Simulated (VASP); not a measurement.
# AgTe4Au (P2/c) in VASP: single point with PBE

Aim: the single point of AgTe4Au with PBE.

Everything below comes from runs of VASP 6.6.1. Logs are shortened: lines on timing, memory, paths and dates and some standing lists are left out, and cuts for length are marked.

**1. Starting point**

It takes space group P2/c (No. 13, monoclinic). Conventional cell: a = 8.864 Å, b = 4.478 Å, c = 10.178 Å, α = 90.00°, β = 124.44°, γ = 90.00°. Around Ag (site symmetry 2) lie 4 Te at 2.74 to 2.93 Å. Around Te (site symmetry 1) lie 1 Au at 2.68 Å and 1 Te at 2.82 Å and 1 Ag at 2.93 Å. Te (site symmetry 1) has 1 Au at 2.69 Å and 1 Ag at 2.74 Å and 1 Te at 2.82 Å as nearest neighbours. Au (site symmetry -1) is surrounded by 4 Te at 2.68 to 2.69 Å.

**2. Single point, PBE**

Contents of INCAR:

```
PREC = Accurate
ENCUT = 520
EDIFF = 1E-7
ISMEAR = 0
SIGMA = 0.1
LREAL = False
LASPH = True
NELM = 100
ALGO = Fast
ISIF = 2
LWAVE = False
LCHARG = False
GGA = PE
NBANDS = 58
```

Contents of KPOINTS:

```
regular mesh
0
Gamma
  4 4 2
```

Contents of POSCAR:

```
AgTe4Au
1.0
    8.8636065862      0.0000000000      0.0000000000
    0.0000000000      4.4780000000      0.0000000000
   -5.7566107065      0.0000000000      8.3933948200
Ag Te Au
2 8 2
Direct
    0.5000000000      0.5182000000      0.2500000000
    0.5000000000      0.4818000000      0.7500000000
    0.7014000000      0.0278000000      0.7011000000
    0.2986000000      0.0278000000      0.7989000000
    0.2986000000      0.9722000000      0.2989000000
    0.7014000000      0.9722000000      0.2011000000
    0.1911000000      0.4045000000      0.9545000000
    0.8089000000      0.4045000000      0.5455000000
    0.8089000000      0.5955000000      0.0455000000
    0.1911000000      0.5955000000      0.4545000000
    0.0000000000      0.0000000000      0.0000000000
    0.0000000000      0.0000000000      0.5000000000
```

Potentials or basis: VASP PAW PBE potentials, release 64 (Ag, Te, Au).

Launch:

```console
$ cat potpaw_PBE.64/Ag/POTCAR potpaw_PBE.64/Te/POTCAR potpaw_PBE.64/Au/POTCAR > POTCAR
$ mpirun -np 1 vasp_std > vasp.out
```

OUTCAR:

```text
PREC = Accurate
   ENCUT = 520
   EDIFF = 1E-7
   ISMEAR = 0
   LREAL = False
   LASPH = True
   NELM = 100
   ISIF = 2
   GGA = PE

 ion  position               nearest neighbor table
   1  0.500  0.518  0.250-   7 2.74   8 2.74   5 2.93   6 2.93   5 3.23   6 3.23
   2  0.500  0.482  0.750-   9 2.74  10 2.74   3 2.93   4 2.93   3 3.23   4 3.23
   3  0.701  0.028  0.701-  11 2.68   8 2.82   2 2.93   2 3.23   8 3.59   5 3.61   9 3.63
   4  0.299  0.028  0.799-  12 2.68   7 2.82   2 2.93   2 3.23   7 3.59   6 3.61  10 3.63
   5  0.299  0.972  0.299-  11 2.68  10 2.82   1 2.93   1 3.23  10 3.59   3 3.61   7 3.63
   6  0.701  0.972  0.201-  12 2.68   9 2.82   1 2.93   1 3.23   9 3.59   4 3.61   8 3.63
   7  0.191  0.404  0.955-  11 2.69   1 2.74   4 2.82  11 3.33   8 3.59   4 3.59   5 3.63
   8  0.809  0.404  0.545-  12 2.69   1 2.74   3 2.82  12 3.33   7 3.59   3 3.59   6 3.63
   9  0.809  0.596  0.045-  11 2.69   2 2.74   6 2.82  11 3.33  10 3.59   6 3.59   3 3.63
  10  0.191  0.596  0.455-  12 2.69   2 2.74   5 2.82  12 3.33   9 3.59   5 3.59   4 3.63
  11  0.000  0.000  0.000-   3 2.68   5 2.68   7 2.69   9 2.69   9 3.33   7 3.33
  12  0.000  0.000  0.500-   4 2.68   6 2.68   8 2.69  10 2.69  10 3.33   8 3.33

  LATTYP: Found a simple monoclinic cell.
 ALAT       =     8.8636065862
 B/A-ratio  =     0.5052119537
 C/A-ratio  =     1.0097469820
 COS(beta)  =    -0.3471503776

  Lattice vectors:

 A1 = (   8.8636065862,   0.0000000000,   0.0000000000)
 A2 = (   0.0000000000,  -4.4780000000,   0.0000000000)
 A3 = (  -3.1069958797,   0.0000000000,  -8.3933948200)

Analysis of symmetry for initial positions (statically):
=====================================================================
 Subroutine PRICEL returns:
 Original cell was already a primitive cell.

 Routine SETGRP: Setting up the symmetry group for a
 simple monoclinic supercell.

 Subroutine GETGRP returns: Found  4 space group operations
 (whereof  2 operations were pure point group operations)
 out of a pool of  4 trial point group operations.

The static configuration has the point symmetry S_2 .
 The point group associated with its full space group is C_2h.

Analysis of symmetry for dynamics (positions and initial velocities):
=====================================================================
 Subroutine PRICEL returns:
 Original cell was already a primitive cell.

 Routine SETGRP: Setting up the symmetry group for a
 simple monoclinic supercell.

 Subroutine GETGRP returns: Found  4 space group operations
 (whereof  2 operations were pure point group operations)
 out of a pool of  4 trial point group operations.

The dynamic configuration has the point symmetry S_2 .
 The point group associated with its full space group is C_2h.

 Subroutine INISYM returns: Found  4 space group operations
 (whereof  2 operations are pure point group operations),
 and found     1 'primitive' translations

----------------------------------------------------------------------------------------

                                     Primitive cell

  volume of cell :     333.1442

  direct lattice vectors                    reciprocal lattice vectors
     8.863606586  0.000000000  0.000000000     0.112820892  0.000000000  0.077378220
     0.000000000  4.478000000  0.000000000     0.000000000  0.223313979  0.000000000
    -5.756610707  0.000000000  8.393394820     0.000000000  0.000000000  0.119141304

  length of vectors
     8.863606586  4.478000000 10.177801503     0.136806223  0.223313979  0.119141304

  position of ions in fractional coordinates (direct lattice)
     0.500000000  0.518200000  0.250000000
     0.500000000  0.481800000  0.750000000
     0.701400000  0.027800000  0.701100000
     0.298600000  0.027800000  0.798900000
     0.298600000  0.972200000  0.298900000
     0.701400000  0.972200000  0.201100000
     0.191100000  0.404500000  0.954500000
     0.808900000  0.404500000  0.545500000
     0.808900000  0.595500000  0.045500000
     0.191100000  0.595500000  0.454500000
     0.000000000  0.000000000  0.000000000
     1.000000000  0.000000000  0.500000000

  ion indices of the primitive-cell ions
   primitive index   ion index
                 1           1
                 2           2
                 3           3
                 4           4
                 5           5
                 6           6
                 7           7
                 8           8
                 9           9
                10          10
                11          11
                12          12

----------------------------------------------------------------------------------------

 KPOINTS: regular mesh

Automatic generation of k-mesh.
 Grid dimensions read from file:
 generate k-points for:    4    4    2

 Generating k-lattice:

  Cartesian coordinates                     Fractional coordinates (reciprocal lattice)
     0.028205223  0.000000000  0.019344555     0.250000000  0.000000000 -0.000000000
     0.000000000  0.055828495  0.000000000     0.000000000  0.250000000  0.000000000
     0.000000000  0.000000000  0.059570652     0.000000000  0.000000000  0.500000000

  Length of vectors
     0.034201556  0.055828495  0.059570652

  Shift w.r.t. Gamma in fractional coordinates (k-lattice)
     0.000000000  0.000000000  0.000000000

 Subroutine IBZKPT returns following result:
 ===========================================

 Found     18 irreducible k-points:

 Following reciprocal coordinates:
            Coordinates               Weight
  0.000000  0.000000  0.000000      1.000000
  0.250000  0.000000  0.000000      2.000000
  0.500000  0.000000  0.000000      1.000000
  0.000000  0.250000  0.000000      2.000000
  0.250000  0.250000  0.000000      4.000000
  0.500000  0.250000  0.000000      2.000000
[... 10 lines left out ...]
  0.250000  0.500000  0.500000      2.000000
  0.500000  0.500000  0.500000      1.000000
   k-points           NKPTS =     18   k-points in BZ     NKDIM =     18   number of bands    NBANDS=     58
   number of dos      NEDOS =    301   number of ions     NIONS =     12
   total plane-waves  NPLWV = 201600
   dimension x,y,z NGX =    70 NGY =   36 NGZ =   80
   dimension x,y,z NGXF=   140 NGYF=   72 NGZF=  160
   ions per type =               2   8   2
   NGX,Y,Z   is equivalent  to a cutoff of  13.13, 13.37, 13.07 a.u.
   NGXF,Y,Z  is equivalent  to a cutoff of  26.26, 26.73, 26.13 a.u.
 SYSTEM =  unknown system
   PREC   = accura    normal or accurate (medium, high low for compatibility)
   ISTART =      0    job   : 0-new  1-cont  2-samecut
   ICHARG =      2    charge: 1-file 2-atom 10-const
   ISPIN  =      1    spin polarized calculation?
   LNONCOLLINEAR =      F non collinear calculations
   LSORBIT =      F    spin-orbit coupling
   LASPH  =      T    aspherical Exc in radial PAW
   ENCUT  =  520.0 eV  38.22 Ry    6.18 a.u.  16.48  8.33 18.92*2*pi/ulx,y,z
   NELM   =    100;   NELMIN=  2; NELMDL= -5     # of ELM steps
   EDIFF  = 0.1E-06   stopping-criterion for ELM
   LREAL  =      F    real-space projection
   EDIFFG = 0.1E-05   stopping-criterion for IOM
   NSW    =      0    number of steps for IOM
   IBRION =     -1    ionic relax: 0-MD 1-quasi-New 2-CG
   NFREE  =      0    steps in history (QN), initial steepest desc. (CG)
   ISIF   =      2    stress and relaxation
   ISYM   =      2    0-nonsym 1-usesym 2-fastsym
   POTIM  = 0.5000    time-step for ionic-motion
   TEBEG  =    0.0;   TEEND  =   0.0 temperature during run
   PSTRESS=    0.0 pullay stress
   NELECT =      92.0000    total number of electrons
   NUPDOWN=      -1.0000    fix difference up-down
   EMIN   =  10.00;   EMAX   =-10.00  energy-range for DOS
   EFERMI =   0.00;   METHOD = LEGACY
   ISMEAR =     0;   SIGMA  =   0.10  broadening in eV -4-tet -1-fermi 0-gaus
   EFERMI_NEDOS =   21; number of points for ismear=-14 and -15
   IALGO  =     68    algorithm
   IMIX   =      4    mixing-type and parameters
     AMIX     =   0.40;   BMIX     =  1.00
     AMIX_MAG =   1.60;   BMIX_MAG =  1.00
  volume/ion in A,a.u.               =      27.76       187.35
  Fermi-wavevector in a.u.,A,eV,Ry     =   1.066089  2.014616 15.463637  1.136545
  Thomas-Fermi vector in A             =   2.201662
   LORBIT       =      0    0 simple, 1 ext, 2 COOP (PROOUT), +10 PAW based schemes
   GGA     = PE    functional components
   LHFCALC =     F    Hartree Fock is set to
   AEXX    =    0.0000 exact exchange contribution
   IVDW    =     0    specifies the selected vdW correction
   LEPSILON=     F    determine dielectric tensor
   LRPA    =     F    only Hartree local field effects (RPA)
 non-spin polarized calculation
 RMM-DIIS sequential band-by-band and
 Gauss-broadening in eV      SIGMA  =   0.10
  energy-cutoff  :      520.00
  volume of cell :      333.14
 maximum number of plane-waves:      9001
 NGX is ok and might be reduce to    70
   NGX = 33   NGY = 17   NGZ = 37

 number of electron      92.0000000 magnetization

 Free energy of the ion-electron system (eV)
  ---------------------------------------------------
  ext. energy  EPLUGINS =         0.00000000
  ---------------------------------------------------
  free energy    TOTEN  =       -37.82824739 eV

  energy without entropy =      -37.82246449  energy(sigma->0) =      -37.82535594

 E-fermi :   6.7346     XC(G=0):  -9.8590

 val. band max:        6.6105589972   @ k =   0.0000   0.5000   0.5000
 cond. band min:       6.7547116943   @ k =   0.5000   0.2500   0.0000
 fundamental gap:      0.1441526972
 Fermi energy:         6.7345595014

 k-point     1 :       0.0000    0.0000    0.0000
  band No.  band energies     occupation
      1      -6.5630      2.00000
      2      -5.5543      2.00000
      3      -5.5420      2.00000
      4      -5.4902      2.00000
      5      -4.5775      2.00000
      6      -4.1399      2.00000
[... 50 lines left out ...]
     57      10.3367      0.00000
     58      10.7333      0.00000

 k-point     2 :       0.2500    0.0000    0.0000
  band No.  band energies     occupation
      1      -6.4544      2.00000
      2      -5.7099      2.00000
      3      -5.6833      2.00000
      4      -5.3721      2.00000
      5      -4.7020      2.00000
      6      -3.9789      2.00000
[... 50 lines left out ...]
     57      10.7118      0.00000
     58      10.9652      0.00000

 k-point     3 :       0.5000    0.0000    0.0000
  band No.  band energies     occupation
      1      -6.2539      2.00000
      2      -5.9604      2.00000
      3      -5.7728      2.00000
      4      -5.2967      2.00000
      5      -4.7833      2.00000
      6      -3.8587      2.00000
[... 850 lines left out ...]
      3      -5.2764      2.00000
      4      -5.0804      2.00000
      5      -4.1858      2.00000
      6      -4.1729      2.00000
[... 50 lines left out ...]
     57      10.8145      0.00000
     58      11.3453      0.00000

 k-point    18 :       0.5000    0.5000    0.5000
  band No.  band energies     occupation
      1      -5.6554      2.00000
      2      -5.6554      2.00000
      3      -5.1411      2.00000
      4      -5.1411      2.00000
      5      -4.2010      2.00000
      6      -4.2010      2.00000
[... 50 lines left out ...]
     57      11.2382      0.00000
     58      11.2400      0.00000

------------------------ aborting loop because EDIFF is reached ----------------------------------------

  FORCE on cell =-STRESS in cart. coord.  units (eV):
  Direction    XX          YY          ZZ          XY          YZ          ZX
  --------------------------------------------------------------------------------------
  -------------------------------------------------------------------------------------
  Total        6.7829754      4.9687871      6.6488827      0.0000000      0.0000000      0.4659422
  in kB       32.6211008     23.8961954     31.9762138      0.0000000      0.0000000      2.2408377
  external PRESSURE =      29.4978367 kB  Pullay stress =       0.0000000 kB

 VOLUME and BASIS-vectors are now :
 -----------------------------------------------------------------------------
  energy-cutoff  :      520.00
  volume of cell :      333.14
      direct lattice vectors                 reciprocal lattice vectors
     8.863606586  0.000000000  0.000000000     0.112820892  0.000000000  0.077378220
     0.000000000  4.478000000  0.000000000     0.000000000  0.223313979  0.000000000
    -5.756610707  0.000000000  8.393394820     0.000000000  0.000000000  0.119141304

 POSITION                                       TOTAL-FORCE (eV/Angst)
 -----------------------------------------------------------------------------------
      2.99265      2.32050      2.09835        -0.000000      0.021766      0.000000
      0.11435      2.15750      6.29505         0.000000     -0.021766      0.000000
      2.18097      0.12449      5.88461        -0.221048     -0.107281     -0.069962
     -1.95228      0.12449      6.70548         0.221048     -0.107281      0.069962
      0.92602      4.35351      2.50879         0.221048      0.107281      0.069962
      5.05928      4.35351      1.68791        -0.221048      0.107281     -0.069962
     -3.80085      1.81135      8.01150         0.013589      0.278287     -0.081945
      4.02954      1.81135      4.57860        -0.013589      0.278287      0.081945
      6.90785      2.66665      0.38190        -0.013589     -0.278287      0.081945
     -0.92254      2.66665      3.81480         0.013589     -0.278287     -0.081945
      0.00000      0.00000      0.00000         0.000000      0.000000      0.000000
     -2.87831      0.00000      4.19670         0.000000      0.000000      0.000000
 -----------------------------------------------------------------------------------
    total drift:                               -0.000000     -0.000000      0.000000

  FREE ENERGIE OF THE ION-ELECTRON SYSTEM (eV)
  ---------------------------------------------------
  free  energy   TOTEN  =       -37.8282473905 eV

  energy  without entropy=      -37.8224644859  energy(sigma->0) =      -37.82535594
```

Wall time 9.1 min (1 thread of Intel Xeon Platinum 8559C (Emerald Rapids), shared host); peak memory 0.66 GiB.

Results:

* Free energy: -37.8282 eV
* Pressure: 2.9 GPa
* Largest force: 0.290 eV/Å
* Band gap on the k mesh: none (metal or under the smearing width)

Forces on the atoms (eV/Å):
```
Ag   0.000  0.022  0.000
Ag   0.000 -0.022  0.000
Te  -0.221 -0.107 -0.070
Te   0.221 -0.107  0.070
Te   0.221  0.107  0.070
Te  -0.221  0.107 -0.070
Te   0.014  0.278 -0.082
Te  -0.014  0.278  0.082
Te  -0.014 -0.278  0.082
Te   0.014 -0.278 -0.082
Au   0.000  0.000  0.000
Au   0.000  0.000  0.000
```

Stress tensor (GPa, compression positive):
```
3.26 0.00 0.22
0.00 2.39 0.00
0.22 0.00 3.20
```

Levels at points of the mesh, in eV from the Fermi level:
```csv
k point,band 42,band 43,band 44,band 45,band 46,band 47,band 48,band 49,band 50,band 51
"(0.00, 0.00, 0.00)",-1.11,-1.06,-0.97,-0.66,-0.56,0.20,0.41,0.84,1.22,1.63
"(0.50, 0.00, 0.00)",-1.35,-1.02,-0.88,-0.82,-0.56,0.86,0.92,1.38,1.49,1.72
"(0.00, 0.50, 0.00)",-1.37,-1.00,-0.72,-0.71,-0.62,-0.20,0.04,0.36,0.86,1.35
"(0.50, 0.50, 0.00)",-2.22,-1.90,-1.80,-1.70,-1.01,1.33,1.51,1.53,1.93,2.29
"(0.00, 0.00, 0.50)",-1.17,-0.79,-0.79,-0.38,-0.38,0.67,0.67,1.51,1.51,1.61
"(0.50, 0.00, 0.50)",-1.55,-1.21,-1.21,-0.63,-0.63,0.66,0.66,1.25,1.25,1.54
"(0.00, 0.50, 0.50)",-1.48,-0.82,-0.82,-0.12,-0.12,0.33,0.33,1.38,1.38,1.62
"(0.50, 0.50, 0.50)",-1.49,-1.01,-1.01,-0.40,-0.40,0.36,0.36,0.91,0.91,1.54
```

Caveat: the k mesh is coarse (spacing up to 0.37 Å⁻¹), so the values aren't converged. Spin-orbit coupling is left out, which matters for the levels of Au, Te.
